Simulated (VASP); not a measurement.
# NbRu (P4/mmm) in VASP: single point with PBEsol

Aim: the single point of NbRu with PBEsol.

All numbers are computed with VASP 6.6.1; they aren't measurements. Logs are shortened: lines on timing, memory, paths and dates and some standing lists are left out, and cuts for length are marked.

**1. The crystal as given**

It takes space group P4/mmm (No. 123, tetragonal). Conventional cell: a = 3.000 Å, b = 3.000 Å, c = 3.380 Å, α = 90.00°, β = 90.00°, γ = 90.00°. Nb (site symmetry 4/mmm) has 8 Ru at 2.71 Å and 4 Nb at 3.00 Å as nearest neighbours. Ru (site symmetry 4/mmm) is surrounded by 8 Nb at 2.71 Å and 4 Ru at 3.00 Å.

**2. Single point, PBEsol, non-collinear spin, zero start, spin-orbit coupling**

The input, INCAR:

```
ALGO = Normal
EDIFF = 1E-7
ENCUT = 520
GGA = PS
GGA_COMPAT = False
ISIF = 2
ISMEAR = -1
LASPH = True
LCHARG = False
LMAXMIX = 4
LORBIT = 11
LORBMOM = True
LREAL = False
LSORBIT = True
LWAVE = False
MAGMOM = 0 0 0 0 0 0
NBANDS = 39
NELM = 150
PREC = Accurate
SIGMA = 0.05
```

The input, KPOINTS:

```
k-points
0
Gamma
  7 7 6
```

The input, POSCAR:

```
NbRu
1.0
    3.0000000000      0.0000000000      0.0000000000
    0.0000000000      3.0000000000      0.0000000000
    0.0000000000      0.0000000000      3.3800000000
Nb Ru
1 1
Direct
    0.0000000000      0.0000000000      0.0000000000
    0.5000000000      0.5000000000      0.5000000000
```

Potentials or basis: VASP PAW PBE potentials, release 64 (Nb_sv, Ru_pv).

The run is started by

```sh
> cat potpaw_PBE.64/Nb_sv/POTCAR potpaw_PBE.64/Ru_pv/POTCAR > POTCAR
> mpirun -np 1 vasp_ncl > vasp.out
```

OUTCAR:

```text
EDIFF = 1E-7
   ENCUT = 520
   GGA = PS
   ISIF = 2
   ISMEAR = -1
   LASPH = True
   LORBIT = 11
   LREAL = False
   LSORBIT = True
   NELM = 150
   PREC = Accurate

 ion  position               nearest neighbor table
   1  0.000  0.000  0.000-   2 2.71   2 2.71   2 2.71   2 2.71   2 2.71   2 2.71   2 2.71   2 2.71

   2  0.500  0.500  0.500-   1 2.71   1 2.71   1 2.71   1 2.71   1 2.71   1 2.71   1 2.71   1 2.71

  LATTYP: Found a simple tetragonal cell.
 ALAT       =     3.0000000000
 C/A-ratio  =     1.1266666667

  Lattice vectors:

 A1 = (   3.0000000000,   0.0000000000,   0.0000000000)
 A2 = (   0.0000000000,   3.0000000000,   0.0000000000)
 A3 = (   0.0000000000,   0.0000000000,   3.3800000000)

Analysis of symmetry for initial positions (statically):
=====================================================================
 Subroutine PRICEL returns:
 Original cell was already a primitive cell.

 Routine SETGRP: Setting up the symmetry group for a
 simple tetragonal supercell.

 Subroutine GETGRP returns: Found 16 space group operations
 (whereof 16 operations were pure point group operations)
 out of a pool of 16 trial point group operations.

The static configuration has the point symmetry D_4h.

Analysis of symmetry for dynamics (positions and initial velocities):
=====================================================================
 Subroutine PRICEL returns:
 Original cell was already a primitive cell.

 Routine SETGRP: Setting up the symmetry group for a
 simple tetragonal supercell.

 Subroutine GETGRP returns: Found 16 space group operations
 (whereof 16 operations were pure point group operations)
 out of a pool of 16 trial point group operations.

The dynamic configuration has the point symmetry D_4h.

Analysis of structural, dynamic, and magnetic symmetry:
=====================================================================
 Subroutine PRICEL returns:
 Original cell was already a primitive cell.

 Routine SETGRP: Setting up the symmetry group for a
 simple tetragonal supercell.

 Subroutine GETGRP returns: Found 16 space group operations
 (whereof 16 operations were pure point group operations)
 out of a pool of 16 trial point group operations.

The overall configuration has the point symmetry D_4h.

 Subroutine INISYM returns: Found 16 space group operations
 (whereof 16 operations are pure point group operations),
 and found     1 'primitive' translations

----------------------------------------------------------------------------------------

                                     Primitive cell

  volume of cell :      30.4200

  direct lattice vectors                    reciprocal lattice vectors
     3.000000000  0.000000000  0.000000000     0.333333333  0.000000000  0.000000000
     0.000000000  3.000000000  0.000000000     0.000000000  0.333333333  0.000000000
     0.000000000  0.000000000  3.380000000     0.000000000  0.000000000  0.295857988

  length of vectors
     3.000000000  3.000000000  3.380000000     0.333333333  0.333333333  0.295857988

  position of ions in fractional coordinates (direct lattice)
     0.000000000  0.000000000  0.000000000
     0.500000000  0.500000000  0.500000000

  ion indices of the primitive-cell ions
   primitive index   ion index
                 1           1
                 2           2

----------------------------------------------------------------------------------------

 KPOINTS: k-points

Automatic generation of k-mesh.
 Grid dimensions read from file:
 generate k-points for:    7    7    6

 Generating k-lattice:

  Cartesian coordinates                     Fractional coordinates (reciprocal lattice)
     0.047619048  0.000000000  0.000000000     0.142857143  0.000000000  0.000000000
[... 90 lines left out ...]
  energy-cutoff  :      520.00
  volume of cell :       30.42
 maximum number of plane-waves:      1672
 NGX is ok and might be reduce to    24
   NGX = 11   NGY = 11   NGZ = 13

 number of electron      27.0000000 magnetization       0.0000000      0.0000000      0.0000000

 number of electron      27.0000000 magnetization      -0.0000000      0.0000000      0.0000000

 number of electron      27.0000000 magnetization       0.0000000     -0.0000000     -0.0000000

 Free energy of the ion-electron system (eV)
  ---------------------------------------------------
  ext. energy  EPLUGINS =         0.00000000
  ---------------------------------------------------
  free energy    TOTEN  =       -21.70881678 eV

  energy without entropy =      -21.69435269  energy(sigma->0) =      -21.70158473

 E-fermi :  12.8829     XC(G=0): -13.5690

 val. band max:       12.8437890409   @ k =   0.4286   0.0000   0.5000
 cond. band min:      12.9611449628   @ k =   0.2857   0.0000   0.1667
 fundamental gap:      0.1173559219
 Fermi energy:        12.8829439767

 k-point     1 :       0.0000    0.0000    0.0000
  band No.  band energies     occupation
      1     -42.3513      1.00000
      2     -42.3513      1.00000
      3     -32.1163      1.00000
      4     -32.1163      1.00000
      5     -28.8823      1.00000
      6     -28.8823      1.00000
[... 997 lines left out ...]
     38      17.8740      0.00000
     39      23.7988      0.00000

 [... further k-points ...]
[... 5 lines left out ...]
  --------------------------------------------------------------------------------------
  -------------------------------------------------------------------------------------
  Total        1.2325805      1.2325805      0.0802393      0.0000000      0.0000000      0.0000000
  in kB       64.9182310     64.9182310      4.2260870      0.0000000      0.0000000      0.0000000
  external PRESSURE =      44.6875163 kB  Pullay stress =       0.0000000 kB

 VOLUME and BASIS-vectors are now :
 -----------------------------------------------------------------------------
  energy-cutoff  :      520.00
  volume of cell :       30.42
      direct lattice vectors                 reciprocal lattice vectors
     3.000000000  0.000000000  0.000000000     0.333333333  0.000000000  0.000000000
     0.000000000  3.000000000  0.000000000     0.000000000  0.333333333  0.000000000
     0.000000000  0.000000000  3.380000000     0.000000000  0.000000000  0.295857988

 POSITION                                       TOTAL-FORCE (eV/Angst)
 -----------------------------------------------------------------------------------
      0.00000      0.00000      0.00000         0.000000      0.000000      0.000000
      1.50000      1.50000      1.69000         0.000000      0.000000      0.000000
 -----------------------------------------------------------------------------------
    total drift:                                0.000000     -0.000000     -0.000000

  FREE ENERGIE OF THE ION-ELECTRON SYSTEM (eV)
  ---------------------------------------------------
  free  energy   TOTEN  =       -21.7088167778 eV

  energy  without entropy=      -21.6943526880  energy(sigma->0) =      -21.70158473

 orbital moment (x)

 # of ion     p       d       tot
 ----------------------------------------
  1         0.000   0.000   0.000
  2         0.000   0.000   0.000
 ----------------------------------------
            0.000   0.000   0.000

 orbital moment (y)

 # of ion     p       d       tot
 ----------------------------------------
  1         0.000   0.000   0.000
  2         0.000  -0.000  -0.000
 ----------------------------------------
            0.000  -0.000  -0.000

 orbital moment (z)

 # of ion     p       d       tot
 ----------------------------------------
  1         0.000   0.000   0.000
  2         0.000   0.000   0.000
 ----------------------------------------
            0.000   0.000   0.000

 Spin-Orbit-Coupling matrix elements

 Ion:    1  E_soc:     -0.1763190
 l=   1
     0.0000000    -0.0270250    -0.0270665
    -0.0270250     0.0000000    -0.0270250
    -0.0270665    -0.0270250     0.0000000
 l=   2
     0.0000000    -0.0005254     0.0000000    -0.0005254    -0.0018544
    -0.0005254     0.0000000    -0.0012494    -0.0005617    -0.0005386
     0.0000000    -0.0012494     0.0000000    -0.0012494     0.0000000
    -0.0005254    -0.0005617    -0.0012494     0.0000000    -0.0005386
    -0.0018544    -0.0005386     0.0000000    -0.0005386     0.0000000
 l=   3
     0.0000000     0.0000000     0.0000000     0.0000000     0.0000000     0.0000000     0.0000000
     0.0000000     0.0000000     0.0000000     0.0000000     0.0000000     0.0000000     0.0000000
     0.0000000     0.0000000     0.0000000     0.0000000     0.0000000     0.0000000     0.0000000
     0.0000000     0.0000000     0.0000000     0.0000000     0.0000000     0.0000000     0.0000000
     0.0000000     0.0000000     0.0000000     0.0000000     0.0000000     0.0000000     0.0000000
     0.0000000     0.0000000     0.0000000     0.0000000     0.0000000     0.0000000     0.0000000
     0.0000000     0.0000000     0.0000000     0.0000000     0.0000000     0.0000000     0.0000000

 Ion:    2  E_soc:     -0.2674361
 l=   1
     0.0000000    -0.0365668    -0.0363412
    -0.0365668     0.0000000    -0.0365668
    -0.0363412    -0.0365668     0.0000000
 l=   2
     0.0000000    -0.0013742     0.0000000    -0.0013742    -0.0066934
    -0.0013742     0.0000000    -0.0050866    -0.0013730    -0.0016276
     0.0000000    -0.0050866     0.0000000    -0.0050866     0.0000000
    -0.0013742    -0.0013730    -0.0050866     0.0000000    -0.0016276
    -0.0066934    -0.0016276     0.0000000    -0.0016276     0.0000000
 l=   3
     0.0000000     0.0000000     0.0000000     0.0000000     0.0000000     0.0000000     0.0000000
     0.0000000     0.0000000     0.0000000     0.0000000     0.0000000     0.0000000     0.0000000
     0.0000000     0.0000000     0.0000000     0.0000000     0.0000000     0.0000000     0.0000000
     0.0000000     0.0000000     0.0000000     0.0000000     0.0000000     0.0000000     0.0000000
     0.0000000     0.0000000     0.0000000     0.0000000     0.0000000     0.0000000     0.0000000
     0.0000000     0.0000000     0.0000000     0.0000000     0.0000000     0.0000000     0.0000000
     0.0000000     0.0000000     0.0000000     0.0000000     0.0000000     0.0000000     0.0000000

 total charge

# of ion       s       p       d       tot
------------------------------------------
    1        2.234   6.052   2.376  10.662
    2        0.423   6.277   6.072  12.772
--------------------------------------------------
tot          2.656  12.329   8.448  23.434

 magnetization (x)

# of ion       s       p       d       tot
------------------------------------------
    1        0.000   0.000   0.000   0.000
    2        0.000   0.000   0.000   0.000
--------------------------------------------------
tot          0.000   0.000   0.000   0.000

 magnetization (y)

# of ion       s       p       d       tot
------------------------------------------
    1       -0.000   0.000   0.000  -0.000
    2        0.000   0.000   0.000   0.000
--------------------------------------------------
tot         -0.000   0.000   0.000  -0.000

 magnetization (z)

# of ion       s       p       d       tot
------------------------------------------
    1       -0.000   0.000  -0.000  -0.000
    2       -0.000   0.000  -0.000  -0.000
--------------------------------------------------
tot         -0.000   0.000  -0.000  -0.000
```

Run time: 88 s. Hardware: 1 thread of Intel Xeon Platinum 8259CL at 2.50GHz (Skylake/Cascade Lake), shared host; peak memory 0.25 GiB.

Results:

| Property | Result |
| --- | --- |
| Free energy | -21.7088 eV |
| Pressure | 4.5 GPa |
| Net moment | 0.00 μB per cell |
| Valence electrons inside the program's atomic spheres | Nb 10.66; Ru 12.77 |

Stress tensor (GPa, compression positive):
```
6.49 0.00 0.00
0.00 6.49 0.00
0.00 0.00 0.42
```

Moments on the atoms (μB; x, y, z):
```
Nb  0.00 0.00 0.00
Ru  0.00 0.00 0.00
```

Caveat: the PAW data sets were made with another functional, which shifts forces and pressure a little.
